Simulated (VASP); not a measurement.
# Settings for AgCl: equation of state

AgCl, P2_1/m (no. 11), 4 atoms in the cell. LDA; PAW potentials Ag, Cl (LDA set). VASP 6.6.1.

Wanted: equilibrium volume within 0.2 %; bulk modulus within 1 %.

What the run is for: equation of state; Accuracy asked: standard.

The series start from Plane-wave cutoff (eV): 340; k-point mesh: 6 × 6 × 4; Volumes: 5 from 0.92 to 1.08; Precision mode (PREC): Accurate; Electronic threshold (eV): 1e-6; Aspherical gradient terms in the spheres (LASPH): yes; Start of each volume: each volume from scratch. Each series keeps the choices made before it, and each single choice may use up half of a tolerance. Times cover all steps of a run.

## Plane-wave cutoff (eV)

| Plane-wave cutoff (eV) | Equilibrium volume (Å³/atom) | Bulk modulus (GPa) | Time (s) |
|---|---|---|---|
| 210 | no result | no result | 12 |
| 260 | 19.02 | 71.31 | 12 |
| 300 | 19 | 71.97 | 13 |
| 340 | 18.99 | 72.13 | 21 |
| 390 | 18.97 | 71.34 | 22 |
| 460 | 18.98 | 71.5 | 24 |
| 550 | 18.97 | 71.22 | 38 |
| 690 (reference) | 18.98 | 71.38 | 51 |

Chosen: 390, the loosest value from which every tighter one stays within half of the tolerance.

## k-point mesh

| k-point mesh | Equilibrium volume (Å³/atom) | Bulk modulus (GPa) | Time (s) |
|---|---|---|---|
| 2 × 2 × 2 | 19.64 | 65.49 | 6.9 |
| 3 × 3 × 2 | 18.97 | 69.03 | 7.9 |
| 4 × 4 × 3 | 18.99 | 71.09 | 14 |
| 5 × 5 × 3 | 18.98 | 71.58 | 14 |
| 6 × 6 × 4 | 18.97 | 71.34 | 22 |
| 7 × 7 × 5 | 18.98 | 71.83 | 28 |
| 9 × 9 × 6 (reference) | 18.97 | 71.42 | 49 |

Chosen: 9 × 9 × 6; the next looser run is off by more than half of the tolerance, so convergence isn't shown beyond this value.

## Volumes

| Volumes | Equilibrium volume (Å³/atom) | Bulk modulus (GPa) | Time (s) |
|---|---|---|---|
| 5 from 0.88 to 1.12 | 18.97 | 71.57 | 48 |
| 5 from 0.92 to 1.08 | 18.97 | 71.42 | 49 |
| 7 from 0.91 to 1.09 (reference) | 18.98 | 71.67 | 70 |

Chosen: 5 from 0.88 to 1.12.

## Precision mode (PREC)

| Precision mode (PREC) | Equilibrium volume (Å³/atom) | Bulk modulus (GPa) | Time (s) |
|---|---|---|---|
| SingleN | 19 | 72.69 | 32 |
| Normal | 18.98 | 71.59 | 31 |
| Accurate (reference) | 18.97 | 71.57 | 48 |

Chosen: Normal.

## Electronic threshold (eV)

| Electronic threshold (eV) | Equilibrium volume (Å³/atom) | Bulk modulus (GPa) | Time (s) |
|---|---|---|---|
| 0.001 | 18.98 | 71.59 | 22 |
| 0.0001 | 18.98 | 71.59 | 24 |
| 1e-5 | 18.98 | 71.59 | 24 |
| 1e-6 | 18.98 | 71.59 | 31 |
| 1e-7 (reference) | 18.98 | 71.59 | 29 |

Chosen: 0.001.

## Aspherical gradient terms in the spheres (LASPH)

| Aspherical gradient terms in the spheres (LASPH) | Equilibrium volume (Å³/atom) | Bulk modulus (GPa) | Time (s) |
|---|---|---|---|
| yes | 18.98 | 71.59 | 22 |
| no | 18.98 | 71.59 | 22 |

Chosen: yes; no other choice that stays within half of the tolerance saves 30 % of the time.

## Start of each volume

| Start of each volume | Equilibrium volume (Å³/atom) | Bulk modulus (GPa) | Time (s) |
|---|---|---|---|
| each volume from scratch | 18.98 | 71.59 | 22 |
| orbitals of the volume before (WAVECAR) | 18.97 | 71.51 | 18 |

Chosen: each volume from scratch.

## All choices together

| Input | Equilibrium volume (Å³/atom) | Bulk modulus (GPa) | Time (s) |
|---|---|---|---|
| the program's defaults (naive) | 19.07 | 71.89 | 5.1 |
| chosen settings | 18.98 | 71.59 | 22 |
| reference settings throughout | 18.98 | 71.41 | 155 |

The chosen settings stay within the tolerance of the reference run, but the reference itself isn't shown to be converged in: k-point mesh.

## The input

INCAR:
```
SYSTEM = AgCl
GGA = CA
ISMEAR = 0
SIGMA = 0.03
LWAVE = .FALSE.
LCHARG = .FALSE.
ISIF = 2
NSW = 0
PREC = Normal
LASPH = .TRUE.
LREAL = .FALSE.
ALGO = Normal
EDIFF = 0.001
NELM = 120
GGA_COMPAT = .FALSE.
ENCUT = 390
EFERMI = MIDGAP
KPAR = 8
```

KPOINTS:
```
Automatic mesh
0
Gamma
  9 9 6
  0 0 0
```

POSCAR.step1:
```
AgCl
1.0
    3.7630652034      0.0000000000      0.0000000000
    0.0000000000      3.8360557769      0.0000000000
   -0.5262464343      0.0000000000      5.3399655594
Ag Cl
2 2
Direct
    0.8159810000      0.7500000000      0.7819190000
    0.1840190000      0.2500000000      0.2180810000
    0.2923420000      0.2500000000      0.7374360000
    0.7076580000      0.7500000000      0.2625640000
```

POSCAR.step2:
```
AgCl
1.0
    3.8467161190      0.0000000000      0.0000000000
    0.0000000000      3.9213292337      0.0000000000
   -0.5379446095      0.0000000000      5.4586701219
Ag Cl
2 2
Direct
    0.8159810000      0.7500000000      0.7819190000
    0.1840190000      0.2500000000      0.2180810000
    0.2923420000      0.2500000000      0.7374360000
    0.7076580000      0.7500000000      0.2625640000
```

POSCAR.step3:
```
AgCl
1.0
    3.9268790000      0.0000000000      0.0000000000
    0.0000000000      4.0030470000      0.0000000000
   -0.5491550000      0.0000000000      5.5724250000
Ag Cl
2 2
Direct
    0.8159810000      0.7500000000      0.7819190000
    0.1840190000      0.2500000000      0.2180810000
    0.2923420000      0.2500000000      0.7374360000
    0.7076580000      0.7500000000      0.2625640000
```

POSCAR.step4:
```
AgCl
1.0
    4.0038961805      0.0000000000      0.0000000000
    0.0000000000      4.0815580500      0.0000000000
   -0.5599254795      0.0000000000      5.6817159820
Ag Cl
2 2
Direct
    0.8159810000      0.7500000000      0.7819190000
    0.1840190000      0.2500000000      0.2180810000
    0.2923420000      0.2500000000      0.7374360000
    0.7076580000      0.7500000000      0.2625640000
```

POSCAR.step5:
```
AgCl
1.0
    4.0780592092      0.0000000000      0.0000000000
    0.0000000000      4.1571595874      0.0000000000
   -0.5702968197      0.0000000000      5.7869567891
Ag Cl
2 2
Direct
    0.8159810000      0.7500000000      0.7819190000
    0.1840190000      0.2500000000      0.2180810000
    0.2923420000      0.2500000000      0.7374360000
    0.7076580000      0.7500000000      0.2625640000
```

Commands (each step's output is kept before the next begins):
```
cat potpaw_LDA.64/Ag/POTCAR potpaw_LDA.64/Cl/POTCAR > POTCAR
cp POSCAR.step1 POSCAR
mpirun -np 8 vasp_std > vasp.out
cp POSCAR.step2 POSCAR
mpirun -np 8 vasp_std > vasp.out
cp POSCAR.step3 POSCAR
mpirun -np 8 vasp_std > vasp.out
cp POSCAR.step4 POSCAR
mpirun -np 8 vasp_std > vasp.out
cp POSCAR.step5 POSCAR
mpirun -np 8 vasp_std > vasp.out
```

Limits: The minimum lies outside the volumes run, so volume and modulus are extrapolated and a better centred series is needed; every volume keeps the cell's shape and the atoms' fractional positions, so the modulus is that of a clamped cell, stiffer than the relaxed one, above all in layered crystals.

The chosen input took VASP 6.6.1 22 s on 8 cores (Intel Xeon 6975P-C (Granite Rapids)), a shared host.

## An input that fails: cutoff far too low, with further changes

The electronic steps end as usual, but the energies over volume have no minimum that can be fitted.

Changes against the starting input:
```
(all steps)
- PREC = Accurate
- NELM = 120
- ENCUT = 340
+ PREC = Low
+ NELM = 99
+ ENCUT = 160
```
